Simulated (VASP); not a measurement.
# KPbO3 (Pm-3m) in VASP: a series of runs

The runs below take KPbO3 through single point, with PBEsol.

Program: VASP 6.6.1. These are calculated values, not measurements. Logs are shortened: lines on timing, memory, paths and dates and some standing lists are left out, and cuts for length are marked.

## (1) The cell of the first run

It takes space group Pm-3m (No. 221, cubic). The conventional cell has a = 4.137 Å, b = 4.137 Å, c = 4.137 Å, α = 90.00°, β = 90.00°, γ = 90.00°. Within 3.9 Å of K (site symmetry m-3m) lie 12 O at 2.93 Å and 8 Pb at 3.58 Å. Within 2.7 Å of Pb (site symmetry m-3m) lie 6 O at 2.07 Å. O (site symmetry 4/mmm) has 2 Pb at 2.07 Å within 2.7 Å.

## (2) Single point, PBEsol

INCAR reads:

```
SYSTEM = KPbO3
PREC     = Accurate       ! precision mode
ENCUT    = 520            ! plane-wave cutoff, eV
EDIFF    = 1E-7           ! SCF threshold, eV
ISMEAR   = 1              ! smearing method
SIGMA    = 0.15           ! smearing width, eV
LREAL    = .False.        ! projectors in reciprocal space
LASPH    = .True.         ! aspherical terms in the spheres
NELM     = 100            ! most SCF steps
ALGO     = Normal         ! electronic algorithm
ISIF     = 2              ! what is computed and relaxed
LWAVE    = .False.        ! write WAVECAR
LCHARG   = .True.         ! write CHGCAR
GGA      = PS             ! functional
LELF     = .True.         ! ELF
LVHAR    = .True.       
NBANDS   = 28             ! bands
```

KPOINTS reads:

```
regular mesh
0
Gamma
  5 5 5
  0 0 0
```

POSCAR reads:

```
KPbO3
1.0
    4.1369810012      0.0000000000      0.0000000000
    0.0000000000      4.1369810012      0.0000000000
    0.0000000000      0.0000000000      4.1369810012
K Pb O
1 1 3
Direct
    0.0000000000      0.0000000000      0.0000000000
    0.5000000000      0.5000000000      0.5000000000
    0.5000000000      0.5000000000      0.0000000000
    0.5000000000      0.0000000000      0.5000000000
    0.0000000000      0.5000000000      0.5000000000
```

Potentials or basis: VASP PAW PBE potentials, release 64 (K_sv, Pb_d, O).

Started as:

```bash
$ cat potpaw_PBE.64/K_sv/POTCAR potpaw_PBE.64/Pb_d/POTCAR potpaw_PBE.64/O/POTCAR > POTCAR
$ mpirun -np 1 vasp_std > vasp.out
```

OUTCAR:

```text
SYSTEM = KPbO3
   PREC = Accurate
   ENCUT = 520
   EDIFF = 1E-7
   ISMEAR = 1
   LREAL = .False.
   LASPH = .True.
   NELM = 100
   ISIF = 2
   GGA = PS

 ion  position               nearest neighbor table
   1  0.000  0.000  0.000-   2 3.58   2 3.58   2 3.58   2 3.58   2 3.58   2 3.58   2 3.58   2 3.58

   2  0.500  0.500  0.500-   3 2.07   4 2.07   5 2.07   3 2.07   4 2.07   5 2.07   1 3.58   1 3.58
                             1 3.58   1 3.58   1 3.58   1 3.58   1 3.58   1 3.58
   3  0.500  0.500  0.000-   2 2.07   2 2.07
   4  0.500  0.000  0.500-   2 2.07   2 2.07
   5  0.000  0.500  0.500-   2 2.07   2 2.07

  LATTYP: Found a simple cubic cell.
 ALAT       =     4.1369810012

  Lattice vectors:

 A1 = (   4.1369810012,   0.0000000000,   0.0000000000)
 A2 = (   0.0000000000,   4.1369810012,   0.0000000000)
 A3 = (   0.0000000000,   0.0000000000,   4.1369810012)

Analysis of symmetry for initial positions (statically):
=====================================================================
 Subroutine PRICEL returns:
 Original cell was already a primitive cell.

 Routine SETGRP: Setting up the symmetry group for a
 simple cubic supercell.

 Subroutine GETGRP returns: Found 48 space group operations
 (whereof 48 operations were pure point group operations)
 out of a pool of 48 trial point group operations.

The static configuration has the point symmetry O_h .

Analysis of symmetry for dynamics (positions and initial velocities):
=====================================================================
 Subroutine PRICEL returns:
 Original cell was already a primitive cell.

 Routine SETGRP: Setting up the symmetry group for a
 simple cubic supercell.

 Subroutine GETGRP returns: Found 48 space group operations
 (whereof 48 operations were pure point group operations)
 out of a pool of 48 trial point group operations.

The dynamic configuration has the point symmetry O_h .

 Subroutine INISYM returns: Found 48 space group operations
 (whereof 48 operations are pure point group operations),
 and found     1 'primitive' translations

----------------------------------------------------------------------------------------

                                     Primitive cell

  volume of cell :      70.8028

  direct lattice vectors                    reciprocal lattice vectors
     4.136981001  0.000000000  0.000000000     0.241722164  0.000000000  0.000000000
     0.000000000  4.136981001  0.000000000     0.000000000  0.241722164  0.000000000
     0.000000000  0.000000000  4.136981001     0.000000000  0.000000000  0.241722164

  length of vectors
[... 77 lines left out ...]
   IBRION =     -1    ionic relax: 0-MD 1-quasi-New 2-CG
   NFREE  =      0    steps in history (QN), initial steepest desc. (CG)
   ISIF   =      2    stress and relaxation
   ISYM   =      2    0-nonsym 1-usesym 2-fastsym
   POTIM  = 0.5000    time-step for ionic-motion
   TEBEG  =    0.0;   TEEND  =   0.0 temperature during run
   PSTRESS=    0.0 pullay stress
   NELECT =      41.0000    total number of electrons
   NUPDOWN=      -1.0000    fix difference up-down
   EMIN   =  10.00;   EMAX   =-10.00  energy-range for DOS
   EFERMI =   0.00;   METHOD = LEGACY
   ISMEAR =     1;   SIGMA  =   0.15  broadening in eV -4-tet -1-fermi 0-gaus
   EFERMI_NEDOS =   21; number of points for ismear=-14 and -15
   IALGO  =     38    algorithm
   IMIX   =      4    mixing-type and parameters
     AMIX     =   0.40;   BMIX     =  1.00
     AMIX_MAG =   1.60;   BMIX_MAG =  1.00
  volume/ion in A,a.u.               =      14.16        95.56
  Fermi-wavevector in a.u.,A,eV,Ry     =   1.364539  2.578605 25.333591  1.861966
  Thomas-Fermi vector in A             =   2.490846
   LORBIT       =      0    0 simple, 1 ext, 2 COOP (PROOUT), +10 PAW based schemes
   GGA     = PS    functional components
   LHFCALC =     F    Hartree Fock is set to
   AEXX    =    0.0000 exact exchange contribution
   IVDW    =     0    specifies the selected vdW correction
   LEPSILON=     F    determine dielectric tensor
   LRPA    =     F    only Hartree local field effects (RPA)
 non-spin polarized calculation
 Methfessel and Paxton  Order N= 1 SIGMA  =   0.15
  energy-cutoff  :      520.00
  volume of cell :       70.80
 maximum number of plane-waves:      1935
 NGX is ok and might be reduce to    32
   NGX = 15   NGY = 15   NGZ = 15

 number of electron      41.0000014 magnetization

 Free energy of the ion-electron system (eV)
  ---------------------------------------------------
  ext. energy  EPLUGINS =         0.00000000
  ---------------------------------------------------
  free energy    TOTEN  =       -24.52810041 eV

  energy without entropy =      -24.52360627  energy(sigma->0) =      -24.52660236

 E-fermi :   2.3219     XC(G=0): -10.6735

 val. band max:        2.2746015142   @ k =   0.4000   0.4000   0.2000
 cond. band min:       2.4097211002   @ k =   0.4000   0.4000   0.4000
 fundamental gap:      0.1351195861
 Fermi energy:         2.3218591784

 k-point     1 :       0.0000    0.0000    0.0000
  band No.  band energies     occupation
      1     -24.5298      2.00000
      2     -15.7205      2.00000
      3     -15.7205      2.00000
      4     -15.5720      2.00000
      5     -12.5189      2.00000
      6     -12.5189      2.00000
[... 299 lines left out ...]
     27      14.0437      0.00000
     28      14.0437      0.00000

------------------------ aborting loop because EDIFF is reached ----------------------------------------

  FORCE on cell =-STRESS in cart. coord.  units (eV):
  Direction    XX          YY          ZZ          XY          YZ          ZX
  --------------------------------------------------------------------------------------
  -------------------------------------------------------------------------------------
  Total        4.6127837      4.6127837      4.6127837      0.0000000      0.0000000     -0.0000000
  in kB      104.3813939    104.3813939    104.3813939      0.0000000      0.0000000     -0.0000000
  external PRESSURE =     104.3813939 kB  Pullay stress =       0.0000000 kB

 VOLUME and BASIS-vectors are now :
 -----------------------------------------------------------------------------
  energy-cutoff  :      520.00
  volume of cell :       70.80
      direct lattice vectors                 reciprocal lattice vectors
     4.136981001  0.000000000  0.000000000     0.241722164  0.000000000  0.000000000
     0.000000000  4.136981001  0.000000000     0.000000000  0.241722164  0.000000000
     0.000000000  0.000000000  4.136981001     0.000000000  0.000000000  0.241722164

 POSITION                                       TOTAL-FORCE (eV/Angst)
 -----------------------------------------------------------------------------------
      0.00000      0.00000      0.00000         0.000000      0.000000      0.000000
      2.06849      2.06849      2.06849         0.000000      0.000000      0.000000
      2.06849      2.06849      0.00000         0.000000      0.000000      0.000000
      2.06849      0.00000      2.06849         0.000000      0.000000      0.000000
      0.00000      2.06849      2.06849         0.000000      0.000000      0.000000
 -----------------------------------------------------------------------------------
    total drift:                                0.000000     -0.000000     -0.000000

  FREE ENERGIE OF THE ION-ELECTRON SYSTEM (eV)
  ---------------------------------------------------
  free  energy   TOTEN  =       -24.5281004091 eV

  energy  without entropy=      -24.5236062676  energy(sigma->0) =      -24.52660236
```

OSZICAR:

```text
N       E                     dE             d eps       ncg     rms          rms(c)
DAV:   1     0.461107836370E+03    0.46111E+03   -0.20759E+04   560   0.164E+03
DAV:   2     0.211593735529E+02   -0.43995E+03   -0.41980E+03   612   0.456E+02
DAV:   3    -0.261781449886E+02   -0.47338E+02   -0.46149E+02   748   0.156E+02
DAV:   4    -0.279326529773E+02   -0.17545E+01   -0.17377E+01   800   0.294E+01
DAV:   5    -0.280003917377E+02   -0.67739E-01   -0.67647E-01   836   0.487E+00    0.109E+01
DAV:   6    -0.245518061895E+02    0.34486E+01   -0.12616E+01   820   0.448E+01    0.478E+00
DAV:   7    -0.245610703513E+02   -0.92642E-02   -0.92865E-01   636   0.690E+00    0.288E+00
DAV:   8    -0.245387734919E+02    0.22297E-01   -0.20966E-01   828   0.549E+00    0.658E-01
DAV:   9    -0.245284765363E+02    0.10297E-01   -0.71268E-02   880   0.348E+00    0.278E-01
DAV:  10    -0.245286302044E+02   -0.15367E-03   -0.14184E-02   848   0.102E+00    0.234E-01
DAV:  11    -0.245281654936E+02    0.46471E-03   -0.12141E-03   848   0.206E-01    0.106E-01
DAV:  12    -0.245281034456E+02    0.62048E-04   -0.23715E-04   840   0.105E-01    0.381E-02
DAV:  13    -0.245281016360E+02    0.18095E-05   -0.37551E-05   808   0.316E-02    0.109E-02
DAV:  14    -0.245281005292E+02    0.11069E-05   -0.70213E-06   844   0.315E-02    0.144E-03
DAV:  15    -0.245281004182E+02    0.11095E-06   -0.40405E-07   672   0.452E-03    0.966E-04
DAV:  16    -0.245281004091E+02    0.91327E-08   -0.45090E-08   340   0.155E-03
   1 F= -.24528100E+02 E0= -.24526602E+02  d E =-.449414E-02
```

It took 22 s on 1 thread of Intel Xeon 8259CL, shared host; peak memory 0.18 GiB.

Results:

```
Free energy            : -24.5281 eV
Pressure               : 10.4 GPa
Band gap on the k mesh : zero (an odd number of electrons rules out a gap without spin polarisation)
```

Levels at points of the mesh, in eV from the Fermi level:
| k point | band 18 | band 19 | band 20 | band 21 | band 22 | band 23 | band 24 | band 25 |
| --- | --- | --- | --- | --- | --- | --- | --- | --- |
| (0.00, 0.00, 0.00) | -0.74 | -0.69 | -0.69 | -0.69 | -0.51 | 7.27 | 8.21 | 8.21 |

Caveat: the cell stands under pressure; the PAW data sets were made with another functional, which shifts forces and pressure a little; spin-orbit coupling is left out, which moves the levels of the heavy elements; an odd number of electrons without spin polarisation forces a metal; a magnetic or distorted state may lie lower.

## (3) Single point, PBEsol

This run uses another cell than the first one, of 14.80 Å³/atom.

INCAR reads:

```
ALGO = Normal
EDIFF = 1E-6
ENCUT = 520
GGA = PS
ISIF = 2
ISMEAR = 1
LASPH = T
LCHARG = T
LELF = T
LREAL = F
LVHAR = T
LWAVE = F
NBANDS = 28
NELM = 80
PREC = Accurate
SIGMA = 0.15
```

KPOINTS reads:

```
k-points
0
Gamma
  5 5 5
```

Changes to POSCAR since step 2:

```diff
@@ -2,5 +2,5 @@
 1.0
-    4.1369810012      0.0000000000      0.0000000000
-    0.0000000000      4.1369810012      0.0000000000
-    0.0000000000      0.0000000000      4.1369810012
+    4.1986542920      0.0000000000      0.0000000000
+    0.0000000000      4.1986542920      0.0000000000
+    0.0000000000      0.0000000000      4.1986542920
 K Pb O
```

Potentials or basis: VASP PAW PBE potentials, release 64 (K_sv, Pb_d, O).

Started as:

```bash
$ cat potpaw_PBE.64/K_sv/POTCAR potpaw_PBE.64/Pb_d/POTCAR potpaw_PBE.64/O/POTCAR > POTCAR
$ mpirun -np 1 vasp_std > vasp.out
```

It took 21 s on 1 thread of Intel Xeon 8259CL, shared host; peak memory 0.18 GiB.

It converged, with:

```yaml
Free_energy: -24.6907 eV
Pressure: 5.5 GPa
Band_gap_on_the_k_mesh: zero (an odd number of electrons rules out a gap without spin polarisation)
```

Levels at points of the mesh, in eV from the Fermi level:
| k point | band 17 | band 18 | band 19 | band 20 | band 21 | band 22 | band 23 | band 24 | band 25 | band 26 |
| --- | --- | --- | --- | --- | --- | --- | --- | --- | --- | --- |
| (0.00, 0.00, 0.00) | -0.65 | -0.65 | -0.65 | -0.61 | -0.61 | -0.61 | 7.09 | 8.22 | 8.22 | 10.28 |

Caveat: the cell stands under pressure; the PAW data sets were made with another functional, which shifts forces and pressure a little; spin-orbit coupling is left out, which moves the levels of the heavy elements; an odd number of electrons without spin polarisation forces a metal; a magnetic or distorted state may lie lower.

(Continued in part 2 of 2.)
